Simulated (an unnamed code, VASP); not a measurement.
# Cross-check of AlCr2 between VASP and the unnamed code, part 2 of 2

Wanted: the spread between two codes on one cell, functional and k mesh. The cell is taken from a series of VASP runs on this material, whose earlier steps may have relaxed, scaled or displaced it; both programs get it as it stands.

VASP 6.6.1 and the unnamed code.

So far: The starting structure; the unnamed code: relaxation of cell and atoms, LDA.

**3. VASP: relaxation of cell and atoms, LDA**

Level of this step: LDA, spin-polarised from an antiferromagnetic start; plane waves and PAW (Cr_pv, Al) (VASP).

The same cell, functional (in two slightly different forms), mesh and smearing now go to VASP, with its own data sets and cutoff.

Lines of VASP's logs that name or quote its potential files are left out.

Input file INCAR:

```
SYSTEM = AlCr2
PREC = Accurate
ENCUT = 450
EDIFF = 1E-06
NELM = 100
ISMEAR = 1
SIGMA = 0.15
LREAL = .FALSE.
ALGO = Normal
GGA = CA
NBANDS = 21
ISPIN = 2
MAGMOM = 3 -3 0
LASPH = .TRUE.
LMAXMIX = 4
LORBIT = 11
LWAVE = .FALSE.
LCHARG = .FALSE.
KPAR = 4
IBRION = 2
NSW = 50
ISIF = 3
EDIFFG = -0.006
```

Input file POSCAR:

```
AlCr2
1.0
   -1.4468204372      1.4468204372      4.2487646221
    1.4468204372     -1.4468204372      4.2487646221
    1.4468204372      1.4468204372     -4.2487646221
Cr Al
2 1
Direct
    0.6848721919      0.6848721919      0.0000000000
    0.3151278081      0.3151278081      0.0000000000
    0.0000000000      0.0000000000      0.0000000000
```

Input file KPOINTS:

```
Automatic mesh
0
Gamma
16 16 16
0 0 0
```

Potentials, in the order of the species: Cr_pv and Al (LDA family, release 64).

Started as:

```console
> mpirun -np 4 vasp_std
```

Numbers of over 12 decimals in the logs are rounded to 6 here.

What it wrote:

```text
[banner, memory and clock lines left out]
running    4 mpi-ranks, on    1 nodes
 distrk:  each k-point on    1 cores,    4 groups
 distr:  one band on    1 cores,    1 groups

 POSCAR found type information on POSCAR CrAl
 POSCAR found :  2 types and       3 ions
 LDA part: xc-table for (Slater(with rela. corr.)+CA(PZ))
 , standard interpolation
 POSCAR, INCAR and KPOINTS ok, starting setup
 FFT: planning ... GRIDC
 FFT: planning ... GRID_SOFT
 FFT: planning ... GRID
 WAVECAR not read
 entering main loop
       N       E                     dE             d eps       ncg     rms          rms(c)
DAV:   1     0.252458099638E+03    0.25246E+03   -0.13908E+04 29924   0.127E+03
DAV:   2    -0.185979485948E+02   -0.27106E+03   -0.26282E+03 29596   0.405E+02
DAV:   3    -0.275016191037E+02   -0.89037E+01   -0.87604E+01 33337   0.881E+01
DAV:   4    -0.276462101345E+02   -0.14459E+00   -0.14438E+00 35060   0.104E+01
DAV:   5    -0.276514908095E+02   -0.52807E-02   -0.52236E-02 39827   0.185E+00    0.215E+01
DAV:   6    -0.261123742315E+02    0.15391E+01   -0.21965E+01 32285   0.484E+01    0.706E+00
DAV:   7    -0.258589511315E+02    0.25342E+00   -0.25002E+00 31956   0.158E+01    0.316E+00
DAV:   8    -0.258325314538E+02    0.26420E-01   -0.35448E-01 33536   0.495E+00    0.138E+00
DAV:   9    -0.258349711515E+02   -0.24397E-02   -0.74996E-02 37470   0.216E+00    0.667E-01
DAV:  10    -0.258369615776E+02   -0.19904E-02   -0.25054E-02 38157   0.126E+00    0.336E-01
DAV:  11    -0.258384570797E+02   -0.14955E-02   -0.16666E-02 40267   0.100E+00    0.140E-01
DAV:  12    -0.258387558267E+02   -0.29875E-03   -0.22597E-03 42303   0.372E-01    0.647E-02
DAV:  13    -0.258388202707E+02   -0.64444E-04   -0.47446E-04 45195   0.154E-01    0.379E-02
DAV:  14    -0.258388379445E+02   -0.17674E-04   -0.20483E-04 39769   0.114E-01    0.112E-02
DAV:  15    -0.258388405982E+02   -0.26537E-05   -0.23038E-05 37483   0.379E-02    0.619E-03
DAV:  16    -0.258388410981E+02   -0.49985E-06   -0.32459E-06 21478   0.124E-02
   1 F= -.25838841E+02 E0= -.25838013E+02  d E =-.258388E+02  mag=     0.0000
 curvature:   0.00 expect dE= 0.000E+00 dE for cont linesearch  0.000E+00
 trial: gam= 0.00000 g(F)=  0.462E-07 g(S)=  0.465E-04 ort = 0.000E+00 (trialstep = 0.100E+01)
 search vector abs. value=  0.466E-04
 bond charge predicted
       N       E                     dE             d eps       ncg     rms          rms(c)
DAV:   1    -0.258399313361E+02   -0.10907E-02   -0.18721E-02 30512   0.172E+00    0.272E-01
DAV:   2    -0.258391378394E+02    0.79350E-03   -0.99964E-03 32790   0.989E-01    0.109E-01
DAV:   3    -0.258388558107E+02    0.28203E-03   -0.11947E-03 32114   0.345E-01    0.293E-02
DAV:   4    -0.258388395663E+02    0.16244E-04   -0.49646E-05 32768   0.398E-02    0.946E-03
DAV:   5    -0.258388385696E+02    0.99678E-06   -0.54310E-06 33878   0.215E-02
   2 F= -.25838839E+02 E0= -.25838013E+02  d E =0.252851E-05  mag=     0.0000
 trial-energy change:    0.000003  1 .order    0.000024   -0.000047    0.000094
 step:   0.5547(harm=  0.3313)  dis= 0.00002  next Energy=   -25.838858 (dE=-0.165E-04)
 bond charge predicted
       N       E                     dE             d eps       ncg     rms          rms(c)
DAV:   1    -0.258390729390E+02   -0.23337E-03   -0.36606E-03 31292   0.763E-01    0.122E-01
DAV:   2    -0.258389138845E+02    0.15905E-03   -0.20203E-03 32373   0.444E-01    0.490E-02
DAV:   3    -0.258388569237E+02    0.56961E-04   -0.24485E-04 32847   0.155E-01    0.128E-02
DAV:   4    -0.258388537067E+02    0.32171E-05   -0.96443E-06 31786   0.177E-02    0.421E-03
DAV:   5    -0.258388534907E+02    0.21600E-06   -0.91733E-07 20323   0.935E-03
   3 F= -.25838853E+02 E0= -.25838027E+02  d E =-.123926E-04  mag=     0.0000
 curvature:  -0.15 expect dE=-0.644E-06 dE for cont linesearch -0.210E-06
 trial: gam=-0.08115 g(F)=  0.296E-05 g(S)=  0.142E-05 ort = 0.815E-05 (trialstep = 0.911E+00)
 search vector abs. value=  0.336E-05
 reached required accuracy - stopping structural energy minimisation
```

From OUTCAR (step 3):

```text
ion  position               nearest neighbor table
   1  0.685  0.685  0.000-   2 2.33   2 2.33   2 2.33   2 2.33   3 2.58   3 2.58   3 2.58   3 2.58
                             3 2.68   2 3.14
   2  0.315  0.315  0.000-   1 2.33   1 2.33   1 2.33   1 2.33   3 2.58   3 2.58   3 2.58   3 2.58
                             3 2.68   1 3.14
   3  0.000  0.000  0.000-   1 2.58   1 2.58   2 2.58   1 2.58   2 2.58   2 2.58   1 2.58   2 2.58
                             1 2.68   2 2.68

  LATTYP: Found a body centered tetragonal cell.
 ALAT       =     2.8936408744
 C/A-ratio  =     2.9366219282

 Subroutine GETGRP returns: Found 16 space group operations
 (whereof 16 operations were pure point group operations)

The static configuration has the point symmetry D_4h.

 Found    349 irreducible k-points:

   k-points           NKPTS =    349   k-points in BZ     NKDIM =    349   number of bands    NBANDS=     21

   dimension x,y,z NGX =    36 NGY =   36 NGZ =   36
   dimension x,y,z NGXF=    72 NGYF=   72 NGZF=   72

   ENCUT  =  450.0 eV  33.07 Ry    5.75 a.u.   8.16  8.16  8.16*2*pi/ulx,y,z

   NELECT =      27.0000    total number of electrons

 k-points in reciprocal lattice and weights: Automatic mesh
   0.00000000  0.00000000  0.00000000       0.000
   0.06250000  0.00000000 -0.00000000       0.002
   0.12500000  0.00000000 -0.00000000       0.002
   0.18750000  0.00000000 -0.00000000       0.002
   0.25000000  0.00000000 -0.00000000       0.002
   0.31250000  0.00000000 -0.00000000       0.002
   0.37500000  0.00000000 -0.00000000       0.002
   0.43750000  0.00000000 -0.00000000       0.002
   0.50000000  0.00000000 -0.00000000       0.001
[...]
-0.43750000 -0.43750000  0.43750000       0.000
   0.50000000  0.50000000  0.50000000       0.000

 average (electrostatic) potential at core
       1 -66.2452       2 -66.2452       3 -67.0019

 E-fermi :  10.4841

 spin component 1
 k-point     1 :       0.0000    0.0000    0.0000
  band No.  band energies     occupation
    ...
      9       6.9122      1.00000
     10       8.2283      1.00000
     11       9.7486      1.00000
     12      10.4674      0.59339
     13      10.4674      0.59339
     14      10.6613     -0.03515
     15      10.6613     -0.03515
     16      10.7549     -0.01422
     17      12.9201     -0.00000
     18      13.0900     -0.00000
    ...

 k-point     2 :       0.0625    0.0000   -0.0000
  band No.  band energies     occupation
    ...
      9       6.9516      1.00000
     10       8.2267      1.00000
     11       9.6129      1.00000
     12      10.2402      1.02188
     13      10.4198      0.82814
     14      10.4927      0.45151
     15      10.8279     -0.00279
     16      11.1461     -0.00000
     17      12.9094     -0.00000
     18      13.0597     -0.00000
    ...

 k-point     3 :       0.1250    0.0000   -0.0000
  band No.  band energies     occupation
    ...
      9       7.0772      1.00000
     10       8.1976      1.00000
     11       9.3551      1.00000
     12       9.8160      1.00000
     13      10.2908      1.03489
     14      10.5541      0.14878
     15      11.1629     -0.00000
     16      11.5045     -0.00000
     17      12.8658     -0.00000
     18      12.9851     -0.00000
    ...

 k-point     4 :       0.1875    0.0000   -0.0000
  band No.  band energies     occupation
    ...
      9       7.2707      1.00000
     10       8.0900      1.00000
     11       9.1061      1.00000
     12       9.4940      1.00000
     13      10.0884      1.00061
     14      10.6538     -0.03395
     15      11.5265     -0.00000
     16      11.7635     -0.00000
     17      12.7683     -0.00000
     18      12.9007     -0.00000
    ...

 k-point     5 :       0.2500    0.0000   -0.0000
  band No.  band energies     occupation
    ...
      9       7.3793      1.00000
     10       7.9701      1.00000
     11       8.9089      1.00000
     12       9.3040      1.00000
     13       9.8321      1.00000
     14      10.7865     -0.00758
     15      11.8624     -0.00000
     16      11.9350     -0.00000
     17      12.6122     -0.00000
     18      12.8355     -0.00000
    ...

 k-point     6 :       0.3125    0.0000   -0.0000
  band No.  band energies     occupation
    ...
      9       7.1563      1.00000
     10       8.0450      1.00000
     11       8.7807      1.00000
     12       9.2203      1.00000
     13       9.5520      1.00000
     14      10.9433     -0.00007
     15      12.0453     -0.00000
     16      12.1387     -0.00000
     17      12.4168     -0.00000
     18      12.8012     -0.00000
    ...

  Total       -0.0036923     -0.0036923     -0.0078033      0.0000000      0.0000000     -0.0000000
  in kB       -0.1664227     -0.1664227     -0.3517190      0.0000000      0.0000000     -0.0000000
  external PRESSURE =      -0.2281881 kB  Pullay stress =       0.0000000 kB

  energy-cutoff  :      450.00
  volume of cell :       35.55
      direct lattice vectors                 reciprocal lattice vectors
    -1.446442478  1.446442478  4.247464536     0.000000000  0.345675689  0.117717287
     1.446442478 -1.446442478  4.247464536     0.345675689  0.000000000  0.117717287
     1.446442478  1.446442478 -4.247464536     0.345675689  0.345675689  0.000000000

 POSITION                                       TOTAL-FORCE (eV/Angst)
 -----------------------------------------------------------------------------------
      0.00000      0.00000      5.81792        -0.000000     -0.000000     -0.005535
      0.00000      0.00000      2.67701        -0.000000     -0.000000      0.005535
      0.00000      0.00000      0.00000         0.000000      0.000000      0.000000
 -----------------------------------------------------------------------------------
    total drift:                               -0.000000     -0.000000      0.000000

  FREE ENERGIE OF THE ION-ELECTRON SYSTEM (eV)
  ---------------------------------------------------
  free  energy   TOTEN  =       -25.8388534907 eV

  energy  without entropy=      -25.8363733953  energy(sigma->0) =      -25.83802679

 reached required accuracy - stopping structural energy minimisation

 total charge
# of ion       s       p       d       tot
------------------------------------------
    1        0.407   6.386   4.400  11.193
    2        0.407   6.386   4.400  11.193
    3        0.419   0.459   0.000   0.878
--------------------------------------------------
tot          1.233  13.231   8.800  23.264

 magnetization (x)
# of ion       s       p       d       tot
------------------------------------------
    1       -0.000   0.000   0.000   0.000
    2        0.000  -0.000  -0.000  -0.000
    3        0.000   0.000   0.000   0.000
--------------------------------------------------
tot          0.000   0.000   0.000   0.000

[... 1 further part left out ...]
```

The moments of VASP's start collapse, so its state is non-magnetic. The run keeps the 16 symmetry operations of its start, so it cannot find a distortion of lower symmetry.

**4. Side by side**

Known differences besides the potentials themselves: the two LDA forms differ slightly; both relaxations stop at a tolerance, which leaves soft axes loose, and VASP keeps its plane-wave basis; the data sets hold 31 valence electrons in the unnamed code (default PAW (the set named soft_2) files) and 27 in VASP; the cutoff is 420 eV in the unnamed code and 450 eV in VASP; VASP's log shows a relativistic correction to its local exchange, the unnamed code's none; the unnamed code adds a Pulay correction to the stress that steers its cell, VASP none. Total energies have different zeros and are not compared.

Compared:

```
                                         quantity  unnamed  VASP  difference
                                      volume (Å³)   35.59  35.55     +0.13 %
edge a after relaxation, in the typed setting (Å)   4.716  4.714     +0.04 %
```

The walks stopped with 0.00 GPa left in the unnamed code and -0.02 GPa in VASP; each walk ends within a tolerance, so the volume difference is uncertain by about these residues over the bulk modulus, most in soft cells.

**5. The unnamed code: relaxation of cell and atoms, PBE**

The relaxed volume is the usual yardstick between codes: its relative difference is about their pressure difference at one cell divided by the bulk modulus. The cell compared in this pair holds 38.16 Å³, against 35.58 Å³ for the pair before.

The cell is taken from a series of VASP runs on this material, whose earlier steps may have relaxed, scaled or displaced it; both programs get it as it stands.

Input file input.yaml:

```yaml
crystal:
  lattice:
    - [-1.4798994202, 1.4798994202, 4.3555464444]
    - [1.4798994202, -1.4798994202, 4.3555464444]
    - [1.4798994202, 1.4798994202, -4.3555464444]
  atoms:
    - { symbol: Cr, position: [0.68450727, 0.68450727, 0.0], spin: 3.0 }
    - { symbol: Cr, position: [0.31549273, 0.31549273, 0.0], spin: -3.0 }
    - { symbol: Al, position: [0.0, 0.0, 0.0] }
hamiltonian:
  xc: pbe
  pseudopotentials: { kind: paw }
magnetization:
  spin_polarized: true
kpoints:
  mp_grid: { grid: [16, 16, 16] }
scf:
  occupations: { method: methfessel_paxton, width: 0.15 }
relax:
  f_tol: 0.01
  max_steps: 60
  cell: { stress_tol: 0.05 }
output:
  forces: true
  stress: true
```

Started as:

```console
> dft run input.yaml --threads 4 --pin off --max-ram 9216MiB --backend cpu --events-out ev --progress --plain --runs-dir out
```

What it wrote:

```text
[...]
Crystal: 3 atoms, lattice volume = 38.156 Å³
Basis set: ecut = 420 eV, 715 PW (Γ), FFT grids on a1+a3, a2+a3, a3, exchange–correlation on 40×40×72 points (8 copies of the dense FFT grid, shifted against one another)
Bands: 23, of which v1, the nominal top of the filled ones, is band 16 counted from 1 (15 counted from 0)
[...]
--- Relaxed structure (3 steps of the walk, 3 accepted, 1 SCFs on fresh bases) ---
[...]
cell:  # Å, volume = 37.7670 Å³
    - [-1.477712, 1.477712, 4.323870]
    - [1.477712, -1.477712, 4.323870]
    - [1.477712, 1.477712, -4.323870]
  atoms:
    - { symbol: Cr, position: [0.684491, 0.684491, 0] }
    - { symbol: Cr, position: [0.315509, 0.315509, 0] }
    - { symbol: Al, position: [-1.3132728317590753e-7, -1.3132728317590753e-7, 0] }
[key lines of the parts left out:]
SCF converged after 6 iterations
Magnetization: 0.0000 μB (15.5000 up, 15.5000 down)
Free energy (F): -7293.346782 eV
Fermi energy:    15.096468 eV
P = ⅓ Tr σ = 0.0067 GPa (0.067 kbar)
```

The job ended after 3 min (4 threads of Arm Neoverse N1, shared host; peak memory 0.86 GiB).

**6. VASP: relaxation of cell and atoms, PBE**

The same cell, functional, mesh and smearing now go to VASP, with its own data sets and cutoff.

INCAR: that of step 3 with these lines changed.

```diff
@@ -9,3 +9,3 @@
 ALGO = Normal
-GGA = CA
+GGA = PE
 NBANDS = 21
```

Input file POSCAR:

```
AlCr2
1.0
   -1.4798994202      1.4798994202      4.3555464444
    1.4798994202     -1.4798994202      4.3555464444
    1.4798994202      1.4798994202     -4.3555464444
Cr Al
2 1
Direct
    0.6845072700      0.6845072700      0.0000000000
    0.3154927300      0.3154927300      0.0000000000
    0.0000000000      0.0000000000      0.0000000000
```

KPOINTS is that of step 3.

The projector-augmented-wave data sets are Cr_pv and Al (PBE family, release 64).

Started as:

```console
> mpirun -np 4 vasp_std
```

What it wrote:

```text
[banner, memory and clock lines left out]
running    4 mpi-ranks, on    1 nodes
[...]
LDA part: xc-table for (Slater+PW92), standard interpolation
 POSCAR, INCAR and KPOINTS ok, starting setup
[...]
entering main loop
       N       E                     dE             d eps       ncg     rms          rms(c)
DAV:   1     0.249887474334E+03    0.24989E+03   -0.13857E+04 29916   0.125E+03
DAV:   2    -0.163952618148E+02   -0.26628E+03   -0.25854E+03 29686   0.400E+02
DAV:   3    -0.250413576846E+02   -0.86461E+01   -0.84966E+01 33384   0.860E+01
DAV:   4    -0.251830702029E+02   -0.14171E+00   -0.14161E+00 33852   0.104E+01
[...]
DAV:  22    -0.231563184777E+02   -0.79833E-05   -0.47897E-04 39010   0.164E-01    0.277E-03
DAV:  23    -0.231563213523E+02   -0.28746E-05   -0.36760E-05 34352   0.441E-02    0.346E-03
DAV:  24    -0.231563215047E+02   -0.15243E-06   -0.33547E-06 21206   0.124E-02
   1 F= -.23156322E+02 E0= -.23155347E+02  d E =-.231563E+02  mag=     0.0000
[... from here on, the cycles between the ionic steps are left out ...]
   2 F= -.23153255E+02 E0= -.23152295E+02  d E =0.306685E-02  mag=     0.0000
   3 F= -.23160821E+02 E0= -.23159852E+02  d E =-.449997E-02  mag=     0.0000
   4 F= -.23161053E+02 E0= -.23160068E+02  d E =-.231264E-03  mag=    -0.0000
   5 F= -.23161098E+02 E0= -.23160104E+02  d E =-.276154E-03  mag=     0.0000
   6 F= -.23161096E+02 E0= -.23160101E+02  d E =-.274943E-03  mag=     0.0000
   7 F= -.23161097E+02 E0= -.23160102E+02  d E =-.275740E-03  mag=     0.0000
   8 F= -.23161097E+02 E0= -.23160103E+02  d E =-.275864E-03  mag=     0.0000
   9 F= -.23161100E+02 E0= -.23160102E+02  d E =-.224549E-05  mag=     0.0000
 trial-energy change:   -0.000002  1 .order   -0.000004   -0.000012    0.000005
 step:   0.7092(harm=  0.7092)  dis= 0.00021  next Energy=   -23.161102 (dE=-0.435E-05)
 reached required accuracy - stopping structural energy minimisation
```

Hardware: 4 MPI ranks of Intel Xeon 6975P-C (Granite Rapids), shared host.

Parts of OUTCAR (step 6):

```text
  Total       -0.0120908     -0.0120908     -0.0102451      0.0000000      0.0000000     -0.0000000
  in kB       -0.5145987     -0.5145987     -0.4360409      0.0000000      0.0000000     -0.0000000
  external PRESSURE =      -0.4884128 kB  Pullay stress =       0.0000000 kB

 POSITION                                       TOTAL-FORCE (eV/Angst)
 -----------------------------------------------------------------------------------
      0.00000      0.00000      5.91284         0.000000      0.000000      0.000453
      0.00000      0.00000      2.72593        -0.000000     -0.000000     -0.000453
      0.00000      0.00000      0.00000         0.000000      0.000000     -0.000000
 -----------------------------------------------------------------------------------
    total drift:                               -0.000000      0.000000     -0.000000

  FREE ENERGIE OF THE ION-ELECTRON SYSTEM (eV)
  ---------------------------------------------------
  free  energy   TOTEN  =       -23.1610995856 eV

  energy  without entropy=      -23.1581071018  energy(sigma->0) =      -23.16010209

[... 3 parts as in an earlier step ...]

[... 2 further parts left out ...]
[key lines of the parts left out:]
E-fermi :   9.9705
```

**7. Side by side**

Both answers:

```
                                         quantity  unnamed  VASP  difference
                                      volume (Å³)   37.77  37.64     +0.33 %
edge a after relaxation, in the typed setting (Å)   4.802  4.797     +0.10 %
```

The walks stopped with 0.01 GPa left in the unnamed code and -0.05 GPa in VASP; each walk ends within a tolerance, so the volume difference is uncertain by about these residues over the bulk modulus, most in soft cells.

**8. Outcome**

```
difference in volume (relaxation of cell and atoms, LDA) : 0.13 %
difference in volume (relaxation of cell and atoms, PBE) : 0.33 %
```

In words: The difference in volume is 0.33 % (relaxation of cell and atoms, PBE), within the 1.2 % picked in this series as the mark of a large difference, as far as the stopping tolerances let one tell. How closely two codes agree says nothing of how well the functional describes the real material.

[Lines on the potential files, build, host, timing and source positions are cut from VASP's logs without a mark.]

[Logs are printed without paths, hosts, clocks, repeated set-up lines and the standing remarks that a program may print on its own settings, such as how far it seeks lower states.]

[Hosts, paths, dates, database ids (printed as entryN), source tags and the programs' standing remarks are cut or masked in the printed files.]
